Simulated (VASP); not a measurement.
# YSn3 (P4/mmm) in VASP: notebook, part 2 of 2

VASP 6.6.1. The steps go on from the part before.

## (3) Single point, PBEsol (biaxial strain in the a-b plane: -1.0 %, then relaxed in part)

Input file INCAR:

```
  ALGO = Fast
  EDIFF = 1E-6
  ENCUT = 520
  GGA = PS
  ISIF = 2
  ISMEAR = 0
  LASPH = T
  LCHARG = F
  LREAL = F
  LWAVE = F
  NBANDS = 34
  NELM = 80
  PREC = Accurate
  SIGMA = 0.1
```

Input file KPOINTS:

```
k-points
0
Gamma
  12 12 12
```

Input file POSCAR:

```
YSn3
1.0
    4.6006626901      0.0000000000      0.0000000000
    0.0000000000      4.6006626901      0.0000000000
    0.0000000000      0.0000000000      4.7282326743
Y Sn
1 3
Direct
    0.0000000000      0.0000000000      0.0000000000
    0.0000000000      0.5000000000      0.5000000000
    0.5000000000      0.0000000000      0.5000000000
    0.5000000000      0.5000000000      0.0000000000
```

Potentials or basis: VASP PAW PBE potentials, release 64 (Y_sv, Sn_d).

Launch:

```bash
$ cat potpaw_PBE.64/Y_sv/POTCAR potpaw_PBE.64/Sn_d/POTCAR > POTCAR
$ mpirun -np 1 vasp_std > vasp.out
```

OUTCAR:

```text
EDIFF = 1E-6
   ENCUT = 520
   GGA = PS
   ISIF = 2
   ISMEAR = 0
   LASPH = T
   LREAL = F
   NELM = 80
   PREC = Accurate

 ion  position               nearest neighbor table
   1  0.000  0.000  0.000-   4 3.25   4 3.25   4 3.25   4 3.25   3 3.30   2 3.30   3 3.30   2 3.30
                             3 3.30   2 3.30   3 3.30   2 3.30
   2  0.000  0.500  0.500-   3 3.25   3 3.25   3 3.25   3 3.25   4 3.30   1 3.30   1 3.30   1 3.30
                             4 3.30   4 3.30   4 3.30   1 3.30
   3  0.500  0.000  0.500-   2 3.25   2 3.25   2 3.25   2 3.25   4 3.30   1 3.30   4 3.30   4 3.30
                             1 3.30   4 3.30   1 3.30   1 3.30
   4  0.500  0.500  0.000-   1 3.25   1 3.25   1 3.25   1 3.25   3 3.30   2 3.30   3 3.30   3 3.30
                             3 3.30   2 3.30   2 3.30   2 3.30

  LATTYP: Found a simple tetragonal cell.
 ALAT       =     4.6006626901
 C/A-ratio  =     1.0277286106

  Lattice vectors:

 A1 = (   4.6006626901,   0.0000000000,   0.0000000000)
 A2 = (   0.0000000000,   4.6006626901,   0.0000000000)
 A3 = (   0.0000000000,   0.0000000000,   4.7282326743)

Analysis of symmetry for initial positions (statically):
=====================================================================
 Subroutine PRICEL returns:
 Original cell was already a primitive cell.

 Routine SETGRP: Setting up the symmetry group for a
 simple tetragonal supercell.

 Subroutine GETGRP returns: Found 16 space group operations
 (whereof 16 operations were pure point group operations)
 out of a pool of 16 trial point group operations.

The static configuration has the point symmetry D_4h.

Analysis of symmetry for dynamics (positions and initial velocities):
=====================================================================
 Subroutine PRICEL returns:
 Original cell was already a primitive cell.

 Routine SETGRP: Setting up the symmetry group for a
 simple tetragonal supercell.

 Subroutine GETGRP returns: Found 16 space group operations
 (whereof 16 operations were pure point group operations)
 out of a pool of 16 trial point group operations.

The dynamic configuration has the point symmetry D_4h.

 Subroutine INISYM returns: Found 16 space group operations
 (whereof 16 operations are pure point group operations),
 and found     1 'primitive' translations

----------------------------------------------------------------------------------------

                                     Primitive cell

  volume of cell :     100.0782

  direct lattice vectors                    reciprocal lattice vectors
     4.600662690  0.000000000  0.000000000     0.217359991  0.000000000  0.000000000
     0.000000000  4.600662690  0.000000000     0.000000000  0.217359991  0.000000000
     0.000000000  0.000000000  4.728232674     0.000000000  0.000000000  0.211495514

  length of vectors
     4.600662690  4.600662690  4.728232674     0.217359991  0.217359991  0.211495514

  position of ions in fractional coordinates (direct lattice)
     0.000000000  0.000000000  0.000000000
     0.000000000  0.500000000  0.500000000
     0.500000000  0.000000000  0.500000000
     0.500000000  0.500000000  0.000000000
[... 31 lines left out ...]

 Found    196 irreducible k-points:

 Following reciprocal coordinates:
            Coordinates               Weight
  0.000000  0.000000  0.000000      1.000000
  0.083333  0.000000  0.000000      4.000000
  0.166667  0.000000  0.000000      4.000000
  0.250000  0.000000  0.000000      4.000000
  0.333333  0.000000  0.000000      4.000000
  0.416667  0.000000  0.000000      4.000000
[... 16 lines left out ...]
  0.333333  0.333333  0.000000      4.000000
  0.416667  0.333333  0.000000      8.000000
 [... further k-points ...]
   k-points           NKPTS =    196   k-points in BZ     NKDIM =    196   number of bands    NBANDS=     34
   number of dos      NEDOS =    301   number of ions     NIONS =      4
   total plane-waves  NPLWV =  46656
   dimension x,y,z NGX =    36 NGY =   36 NGZ =   36
   dimension x,y,z NGXF=    72 NGYF=   72 NGZF=   72
   ions per type =               1   3
   NGX,Y,Z   is equivalent  to a cutoff of  13.01, 13.01, 12.66 a.u.
   NGXF,Y,Z  is equivalent  to a cutoff of  26.02, 26.02, 25.32 a.u.
 SYSTEM =  unknown system
   PREC   = accura    normal or accurate (medium, high low for compatibility)
   ISTART =      0    job   : 0-new  1-cont  2-samecut
   ICHARG =      2    charge: 1-file 2-atom 10-const
   ISPIN  =      1    spin polarized calculation?
   LNONCOLLINEAR =      F non collinear calculations
   LSORBIT =      F    spin-orbit coupling
   LASPH  =      T    aspherical Exc in radial PAW
   ENCUT  =  520.0 eV  38.22 Ry    6.18 a.u.   8.55  8.55  8.79*2*pi/ulx,y,z
   NELM   =     80;   NELMIN=  2; NELMDL= -5     # of ELM steps
   EDIFF  = 0.1E-05   stopping-criterion for ELM
   LREAL  =      F    real-space projection
   EDIFFG = 0.1E-04   stopping-criterion for IOM
   NSW    =      0    number of steps for IOM
   IBRION =     -1    ionic relax: 0-MD 1-quasi-New 2-CG
   NFREE  =      0    steps in history (QN), initial steepest desc. (CG)
   ISIF   =      2    stress and relaxation
   ISYM   =      2    0-nonsym 1-usesym 2-fastsym
   POTIM  = 0.5000    time-step for ionic-motion
   TEBEG  =    0.0;   TEEND  =   0.0 temperature during run
   PSTRESS=    0.0 pullay stress
   NELECT =      53.0000    total number of electrons
   NUPDOWN=      -1.0000    fix difference up-down
   EMIN   =  10.00;   EMAX   =-10.00  energy-range for DOS
   EFERMI =   0.00;   METHOD = LEGACY
   ISMEAR =     0;   SIGMA  =   0.10  broadening in eV -4-tet -1-fermi 0-gaus
   EFERMI_NEDOS =   21; number of points for ismear=-14 and -15
   IALGO  =     68    algorithm
   IMIX   =      4    mixing-type and parameters
     AMIX     =   0.40;   BMIX     =  1.00
     AMIX_MAG =   1.60;   BMIX_MAG =  1.00
  volume/ion in A,a.u.               =      25.02       168.84
  Fermi-wavevector in a.u.,A,eV,Ry     =   1.324505  2.502951 23.868882  1.754313
  Thomas-Fermi vector in A             =   2.454035
   LORBIT       =      0    0 simple, 1 ext, 2 COOP (PROOUT), +10 PAW based schemes
   GGA     = PS    functional components
   LHFCALC =     F    Hartree Fock is set to
   AEXX    =    0.0000 exact exchange contribution
   IVDW    =     0    specifies the selected vdW correction
   LEPSILON=     F    determine dielectric tensor
   LRPA    =     F    only Hartree local field effects (RPA)
 non-spin polarized calculation
 RMM-DIIS sequential band-by-band and
 Gauss-broadening in eV      SIGMA  =   0.10
  energy-cutoff  :      520.00
  volume of cell :      100.08
 maximum number of plane-waves:      2729
 NGX is ok and might be reduce to    36
   NGX = 17   NGY = 17   NGZ = 17

 number of electron      53.0000000 magnetization

 Free energy of the ion-electron system (eV)
  ---------------------------------------------------
  ext. energy  EPLUGINS =         0.00000000
  ---------------------------------------------------
  free energy    TOTEN  =       -21.59547664 eV

  energy without entropy =      -21.58293412  energy(sigma->0) =      -21.58920538

 E-fermi :   8.1461     XC(G=0): -10.8349

 val. band max:        8.1420958353   @ k =   0.1667   0.0000   0.0000
 cond. band min:       8.1481267266   @ k =   0.2500   0.2500   0.1667
 fundamental gap:      0.0060308913
 Fermi energy:         8.1460503463

 k-point     1 :       0.0000    0.0000    0.0000
  band No.  band energies     occupation
      1     -35.0034      2.00000
      2     -15.0528      2.00000
      3     -15.0418      2.00000
      4     -15.0418      2.00000
      5     -13.4626      2.00000
      6     -13.4427      2.00000
[... 877 lines left out ...]
     33      11.8830      0.00000
     34      12.7578      0.00000

 [... further k-points ...]

------------------------ aborting loop because EDIFF is reached ----------------------------------------

  FORCE on cell =-STRESS in cart. coord.  units (eV):
  Direction    XX          YY          ZZ          XY          YZ          ZX
  --------------------------------------------------------------------------------------
  -------------------------------------------------------------------------------------
  Total        0.0996105      0.0996105     -0.0204519      0.0000000     -0.0000000      0.0000000
  in kB        1.5946901      1.5946901     -0.3274192      0.0000000     -0.0000000      0.0000000
  external PRESSURE =       0.9539870 kB  Pullay stress =       0.0000000 kB

 VOLUME and BASIS-vectors are now :
 -----------------------------------------------------------------------------
  energy-cutoff  :      520.00
  volume of cell :      100.08
      direct lattice vectors                 reciprocal lattice vectors
     4.600662690  0.000000000  0.000000000     0.217359991  0.000000000  0.000000000
     0.000000000  4.600662690  0.000000000     0.000000000  0.217359991  0.000000000
     0.000000000  0.000000000  4.728232674     0.000000000  0.000000000  0.211495514

 POSITION                                       TOTAL-FORCE (eV/Angst)
 -----------------------------------------------------------------------------------
      0.00000      0.00000      0.00000         0.000000      0.000000      0.000000
      0.00000      2.30033      2.36412         0.000000      0.000000      0.000000
      2.30033      0.00000      2.36412         0.000000      0.000000      0.000000
      2.30033      2.30033      0.00000         0.000000      0.000000      0.000000
 -----------------------------------------------------------------------------------
    total drift:                                0.000000      0.000000      0.000000

  FREE ENERGIE OF THE ION-ELECTRON SYSTEM (eV)
  ---------------------------------------------------
  free  energy   TOTEN  =       -21.5954766359 eV

  energy  without entropy=      -21.5829341190  energy(sigma->0) =      -21.58920538
```

stdout:

```text
POSCAR found type information on POSCAR Y Sn
 POSCAR found :  2 types and       4 ions
 scaLAPACK will be used
 -----------------------------------------------------------------------------
|                                                                             |
|                                                                             |
[... 43 lines left out ...]
WARNING in EDDRMM: call to ZHEGV failed, returncode =   8  4     34
WARNING in EDDRMM: call to ZHEGV failed, returncode =   6  3     33
WARNING in EDDRMM: call to ZHEGV failed, returncode =   8  4     34
WARNING in EDDRMM: call to ZHEGV failed, returncode =   8  4     25
WARNING in EDDRMM: call to ZHEGV failed, returncode =   8  4     28
WARNING in EDDRMM: call to ZHEGV failed, returncode =   8  4     30
WARNING in EDDRMM: call to ZHEGV failed, returncode =   8  4     31
WARNING in EDDRMM: call to ZHEGV failed, returncode =   6  3     28
```

It took 20 min on 1 thread of Intel Xeon Platinum 8488C (Sapphire Rapids), shared host; peak memory 0.67 GiB.

Results:

| Property | Result |
| --- | --- |
| Free energy | -21.5955 eV |
| Pressure | 0.1 GPa |
| Band gap on the k mesh | zero (an odd number of electrons rules out a gap without spin polarisation) |

Levels at points of the mesh, in eV from the Fermi level:
```tsv
k point	band 24	band 25	band 26	band 27	band 28	band 29
(0.00, 0.00, 0.00)	-3.13	-3.13	1.20	1.20	1.26	1.29
(0.50, 0.00, 0.00)	-2.80	-2.20	-0.53	-0.31	0.04	0.57
(0.50, 0.50, 0.00)	-1.75	-1.75	-1.12	-0.28	0.38	0.38
(0.00, 0.00, 0.50)	-2.86	-2.07	-0.33	-0.33	-0.11	0.61
(0.50, 0.00, 0.50)	-1.66	-1.57	-0.72	-0.12	0.62	0.64
(0.50, 0.50, 0.50)	-3.90	-3.77	-3.77	0.67	2.30	2.45
```

Caveat: the cell differs from its parent crystal (biaxial strain in the a-b plane: -1.0 %, then relaxed in part); the PAW data sets were made with another functional, which shifts forces and pressure a little; spin-orbit coupling is left out, which moves the levels of the heavy elements.
